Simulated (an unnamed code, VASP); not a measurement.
# Cross-check of RbCl between VASP and the unnamed code, part 2 of 2

One calculation is typed for both programs; each brings its own data sets. How far apart do they land? The cell is taken from a series of runs on this material, whose earlier steps may have relaxed, scaled, displaced or heated it; both programs get it as it stands.

VASP 6.6.1 and the unnamed code.

So far: Starting point; VASP: zone-centre phonons, PBE.

## Step 3: unnamed code: zone-centre phonons, PBE

Level of this step: the unnamed code beside VASP: Kohn-Sham DFT, plane waves, PBE (unnamed code).

Unnamed-code runs on norm-conserving files, of PseudoDojo where its log says so.

The same cell, functional and mesh now go to the unnamed code.

input.yaml

```yaml
crystal:
  lattice:
    - [-3.348465325, 0.0, 3.348465325]
    - [0.0, 3.348465325, 3.348465325]
    - [-3.348465325, 3.348465325, 0.0]
  atoms:
    - { symbol: Rb, position: [0.0, 0.0, 0.0] }
    - { symbol: Cl, position: [0.5, 0.5, 0.5] }
kpoints:
  mp_grid: { grid: [6, 6, 6] }
hamiltonian:
  xc: pbe
  pseudopotentials: { kind: nc, accuracy: standard }
scf:
  occupations: { method: fixed }
output:
  eigenvalues: true
basis:
  ecutwfc: 789.13
phonons:
  method: dfpt
  dielectric: true
  rigid_motions: translations
  qmesh: [2, 2, 2]
  temperatures: { t_max: 1000, t_step: 50 }
  qpath:
    path:
      - [[0.0, 0.0, 0.0], [0.0, 0.5, 0.5], [0.0, 0.625, 0.375]]
      - [[-0.375, 0.375, 0.0], [0.0, 0.0, 0.0], [0.0, 0.5, 0.0], [-0.25, 0.5, 0.25], [0.0, 0.5, 0.5]]
    npoints: 12
```

Command:

```sh
dft run input.yaml --threads 2 --pin off --max-ram 4096MiB --backend cpu --events-out ev --progress --plain --runs-dir out
```

Numbers of over 12 decimals in the logs are rounded to 6 here.

What it wrote:

```text
Warning: basis.ecutwfc = 789.13 eV is below the records' recommended 789.130201 eV, and the density's cutoff is lower with it unless basis.ecutrho_ratio is high enough to keep the records' density cutoff: compare with a run at a higher cutoff
Engine: dft, x86_64-unknown-linux-gnu
Pseudopotentials: kind: nc
Pseudopotential: Rb, nc, valence charge 9, recommended cutoff 630 eV (normal), Rb.nc.paw (PseudoDojo's, or run here from an input of PseudoDojo's; its table is named by hamiltonian.pseudopotentials.accuracy)
Pseudopotential: Cl, nc, valence charge 7, recommended cutoff 789.130201 eV (normal), Cl.nc.paw (PseudoDojo's, or run here from an input of PseudoDojo's; its table is named by hamiltonian.pseudopotentials.accuracy)
Functional definition: PBE
  parameter kappa = 0.804
  parameter beta = 0.066725
  exchange = pbe_x(kappa = kappa, mu = beta*pi^2/3)
  correlation = pbe_c(beta = beta)
Crystal: 2 atoms, lattice volume = 75.087 Å³
Basis set: ecut = 789.13 eV, 3767 PW (Γ), exchange–correlation on 90×90×90 points (8 copies of the dense FFT grid, shifted against one another)
Bands: 12, of which v1, the nominal top of the filled ones, is band 8 counted from 1 (7 counted from 0)
Symmetry: 48 space group operations
k-points: 30 of 216 (irreducible under 8 space group operations, time reversal used)
Non-local potential: Rb, projectors of the file, l = 0: 2, l = 1: 2, l = 2: 2, l = 3: 1
Non-local potential: Cl, projectors of the file, l = 0: 2, l = 1: 2, l = 2: 2
Initial density: superposition of atomic densities (chi_scale 0.1, normalization cell, long waves kept (reshape's long-wave potential 0.00 eV rms))
Initial wavefunctions: pseudopotential atomic-orbital guess
Functional: x = pbe(κ = 0.804, μ = 0.219515), c = pbe(β = 0.066725)
SCF iter   1: F=—  HF=-1185.630188 eV  |F-HF|=—  |Δ(HF+E_count)|=         —  Δρ=3.63e-2  dr2=1.73e0  ethr=3.10e-3  ⟨swp⟩=5.5  Hψ=2132  notcnv=0  defer=45
preconditioner: auto → none  [insulator: Δε(μ)=3.458 eV  Ē_g=13.434 eV  n_scr=14 (ndim 8)  ℏωp=16.0 eV  f_vac=0.000  ε∞_Penn≈2.4]
SCF iter   2: F=—  HF=-1184.959774 eV  |F-HF|=—  |Δ(HF+E_count)|=   6.70e-1  Δρ=9.65e-3  dr2=1.24e-1  ethr=3.10e-3  ⟨swp⟩=3.2  Hψ=1066  notcnv=0  defer=48
SCF iter   3: F=—  HF=-1184.942898 eV  |F-HF|=—  |Δ(HF+E_count)|=   1.69e-2  Δρ=3.64e-3  dr2=1.33e-2  ethr=7.76e-4  ⟨swp⟩=2.0  Hψ=524  notcnv=0  defer=58
SCF iter   4: F=—  HF=-1184.950644 eV  |F-HF|=—  |Δ(HF+E_count)|=   7.75e-3  Δρ=1.07e-3  dr2=1.10e-3  ethr=8.32e-5  ⟨swp⟩=3.7  Hψ=659  notcnv=0  defer=58
SCF iter   5: F=—  HF=-1184.951973 eV  |F-HF|=—  |Δ(HF+E_count)|=   1.33e-3  Δρ=9.20e-5  dr2=1.02e-5  ethr=6.89e-6  ⟨swp⟩=3.8  Hψ=709  notcnv=0  defer=58
SCF iter   6: F=—  HF=-1184.952001 eV  |F-HF|=—  |Δ(HF+E_count)|=   2.80e-5  Δρ=1.40e-5  dr2=1.24e-7  ethr=6.39e-8  ⟨swp⟩=2.1  Hψ=653  notcnv=0  defer=58
SCF iter   7: F=—  HF=-1184.952029 eV  |F-HF|=—  |Δ(HF+E_count)|=   2.87e-5  Δρ=2.97e-6  dr2=5.02e-9  ethr=7.74e-10  ⟨swp⟩=3.0  Hψ=616  notcnv=0  defer=27
SCF iter   8: F=-1184.952029 eV  HF=-1184.952029 eV  |F-HF|=1.14e-12  |Δ(HF+E_count)|=   2.23e-9  Δρ=1.53e-7  dr2=2.49e-11  ethr=1.00e-12  ⟨swp⟩=11.1  Hψ=3368  notcnv=0
SCF 1 converged in 8 iterations: F = -1184.952029 eV  dr2 = 2.49e-11
NSCF: frozen V_eff on 3 k-points
DFPT response loops at Γ: preconditioner auto → none (the input reference at scf.mixing.eps_inf says where Resta's filter doesn't serve); β = 0.50; Broyden in place of MSR1
NSCF: frozen V_eff on 16 k-points
NSCF: frozen V_eff on 136 k-points
DFPT response loops at q = (0, 0, -0.5) (fractional): preconditioner auto → Resta (q_TF=auto, 2.109 Å⁻¹)  ε∞=3.5 (no band partly filled); β = 1.00, the filter's whole step (`scf.mixing.beta` (0.50) is not read by the response loops at its default; to damp them type it under 1.00, their step now; it binds the ground state too); Broyden in place of MSR1
NSCF: frozen V_eff on 92 k-points
DFPT response loops at q = (0, -0.5, -0.5) (fractional): preconditioner auto → none (the input reference at scf.mixing.eps_inf says where Resta's filter doesn't serve); β = 0.50; Broyden in place of MSR1
SCF converged after 8 iterations
Free energy (F): -1184.952029 eV
Harris-Foulkes:  -1184.952029 eV  (|F-HF|=1.14e-12)
Internal energy: -1184.952029 eV  (E = F + TS)
E sigma→0 (E₀):  -1184.952029 eV
Fermi energy:    0.716187 eV
--- Per-component energies (eV) ---
  E_band       = -111.251161
  E_kinetic    = 350.377338
  E_local      = -689.807195  (includes V_loc(G=0)·N_el)
  E_nonlocal   = 33.468327
  E_hartree    = 222.894052
  E_xc         = -313.477615
  E_vxc        = -251.077845  (∫ρ·V_xc dr)
  E_ewald      = -788.406937
  E_smearing   = -0.000000  (= −TS)
  E_closure    = -0.000000  (closes the sum)
  Σ components = -1184.952029   (vs F -1184.952029, Δ=0.00e0)
--- Band table (eV; the first three rows and the last of 30) ---
  k-point 0: bands = [... 4 lower, -7.3844, 0.7162, 0.7162, 0.7162, 5.5539, 8.6651, 8.6651, 8.6651]
  k-point 1: bands = [... 4 lower, -7.3804, 0.4841, 0.6390, 0.6390, 6.1418, 8.4872, 8.9901, 8.9901]
  k-point 2: bands = [... 4 lower, -7.3729, 0.0984, 0.4924, 0.4924, 7.4360, 8.4344, 9.8840, 9.8840]
  k-point 29: bands = [... 4 lower, -7.4670, 0.3946, 0.6122, 0.6122, 6.9542, 8.5443, 10.1344, 10.6409]
--- Phonons (Γ-DFPT): 2 representative perturbations + reference, on 30 of 216 k-points (Σ response iterations 6) ---
  k mesh reduced under 8 symmetry operations, with k and −k counted as one. Each operation leaves every solved perturbation unchanged. A smaller set is not considered because the run solves the response to a homogeneous field
  ASR residual: 2.012e-4 → 0.000e0 eV/Å²; symmetrization residual: 4.739e-7 eV/Å²
  ASR residual per site (eV/Å²): 2.01e-4 7.06e-5
  Γ frequencies (cm⁻¹): 0.00 0.00 0.00 101.70 101.70 101.70
  ε∞ (high-frequency dielectric tensor):
        2.281038    -0.000000     0.000000
        0.000000     2.281038     0.000000
       -0.000000     0.000000     2.281038
  ε⁰ (static dielectric tensor: ions relaxed, cell fixed):
        5.721032    -0.000000    -0.000000
        0.000000     5.721032    -0.000000
       -0.000000    -0.000000     5.721032
  ε⁰ − ε∞ (ionic part):
        3.439994     0.000000    -0.000000
        0.000000     3.439994    -0.000000
       -0.000000    -0.000000     3.439994
  softest optical mode at Γ: 101.70 cm⁻¹; the repairs (sum rule, projections) moved no ω² at Γ by more than (0.81 cm⁻¹)²
  Born effective charges Z* (e; rows j = field, columns β = displacement):
    site 0:
         1.16643    0.00000   -0.00000
         0.00000    1.16643    0.00000
        -0.00000    0.00000    1.16643
    site 1:
        -1.16643    0.00000    0.00000
         0.00000   -1.16643   -0.00000
         0.00000   -0.00000   -1.16643
  Z* charge neutrality: 7.880e-6 e pre-enforcement
  k-mesh period / interband length: 28.4 Å / 1.17 Å = 24.26 at k = (0.0000, 0.0000, 0.0000), direct gap 4.838 eV — 14 or more, which is no proof of convergence
  optical modes at Γ without the LO–TO term, one row a degenerate level:
      ω (cm⁻¹)  modes    IR ((D/Å)²/amu)
        101.70      3             3.7581
  optical modes at Γ + LO–TO along q̂ = [1.0000, 0.0000, 0.0000]:
      ω (cm⁻¹)  modes    IR ((D/Å)²/amu)
        101.70      2             2.5054
        161.07      1             1.2527
  optical modes at Γ + LO–TO along q̂ = [0.0000, 1.0000, 0.0000]:
      ω (cm⁻¹)  modes    IR ((D/Å)²/amu)
        101.70      2             2.5054
        161.07      1             1.2527
  optical modes at Γ + LO–TO along q̂ = [0.0000, 0.0000, 1.0000]:
      ω (cm⁻¹)  modes    IR ((D/Å)²/amu)
        101.70      2             2.5054
        161.07      1             1.2527
--- Phonons (arbitrary-q DFPT): 3 irreducible q on the 2×2×2 mesh ---
  q = [0.0000, 0.0000, 0.0000] (star 1, of the zone-centre solve; hermiticity 9.94e-7, symmetrization 1.04e-14): -0.00 0.00 0.00 101.70 101.70 101.70
  q = [0.0000, 0.0000, -0.5000] (star 4, 2 solved perturbations on 68 of 216 k-point pairs; hermiticity 1.56e-12, symmetrization 7.23e-13): 58.56 58.56 93.90 95.14 95.14 135.29
  q = [0.0000, -0.5000, -0.5000] (star 3, 4 solved perturbations in 152 linear systems a pass and spin channel, the states on 46 of 216 k-point pairs; hermiticity 1.55e-6, symmetrization 1.45e-12): 42.16 42.16 73.61 105.98 105.98 116.13
  sum rule: each row above includes the acoustic sum rule's correction from the zone centre's row sums; it moved no ω² by more than (0.80 cm⁻¹)²
  mesh force constants: q→R imaginary residual 3.33e-17; ASR residual 2.012e-4 → 0.000e0 eV/Å²; symmetrization residual 1.776e-15 eV/Å²
  interpolated dispersion: 75 rows × 6 modes
  density of states and harmonic sums: on the 16×16×16 q-mesh, interpolated from the force constants of a 2×2×2 supercell (with the dipole–dipole term)
  largest difference from the sums on the solved wave vectors: F 8.93e-2 eV, S 1.22e-4 and C_V 3.22e-5 eV/K
  zero-point energy: 0.031549 eV/cell   skipped modes (ω ≤ 0): 3   left out of the sums: 1.22e-4 of the cell's modes: C_V's classical limit lies that fraction below 3 k_B per atom; for a crystal, a wire or a layer, F and S can be off by more, and a phonons.interpolated_qmesh denser along its periods is the remedy for the sampling
```

It took 32 s on 2 threads of Intel Xeon Platinum 8375C at 2.90GHz (Ice Lake), shared host; peak memory 0.81 GiB.

## Step 4: Comparison

Known differences besides the potentials themselves: fixed occupations in the unnamed code, narrow Gaussian smearing in VASP; VASP's run holds the zone centre alone; the cutoff is 789.13 eV in the unnamed code and 500 eV in VASP. Total energies have different zeros and are not compared.

The two programs side by side:

```csv
quantity,unnamed code,VASP,difference
ε∞ xx,2.28,2.28,-0.09 %
ε∞ yy,2.28,2.28,-0.09 %
ε∞ zz,2.28,2.28,-0.09 %
Born charge of Rb1 (mean of the diagonal) (e),1.17,1.17,0.00
Born charge of Cl2 (mean of the diagonal) (e),-1.17,-1.17,0.00
optical mode 1 to 3 (cm⁻¹),101.7,102.4,-0.71 %
```

Modes are paired by rising frequency, not by their patterns, so a pair may set unlike modes beside each other; they are those without the splitting of longitudinal modes.

## Step 5: Summary of results

| Quantity | Value |
| --- | --- |
| r.m.s. difference of the optical zone-centre modes, each program's sorted by frequency (zone-centre phonons, PBE) | 0.73 cm⁻¹ |
| difference in optical mode 1 to 3 (zone-centre phonons, PBE) | -0.7 % |

In words: The r.m.s. difference of the optical zone-centre modes, each program's sorted by frequency is 0.73 cm⁻¹ (zone-centre phonons, PBE). Among the rows given in per cent, the largest difference of the zone-centre phonons, PBE pair is in optical mode 1 to 3, -0.7 %. Such differences can come from data sets, numerical settings and the points named under the comparisons, not from the functional's error against experiment.

[Lines on the potential files, build, host, timing and source positions are cut from VASP's logs without a mark.]

[Logs are printed without paths, hosts, clocks, repeated set-up lines and the standing remarks that a program may print on its own settings, such as how far it seeks lower states.]

[Hosts, paths, dates, database ids (printed as entryN), source tags and the programs' standing remarks are cut or masked in the printed files.]

[VASP runs that did not converge can be left out without a line of their own.]
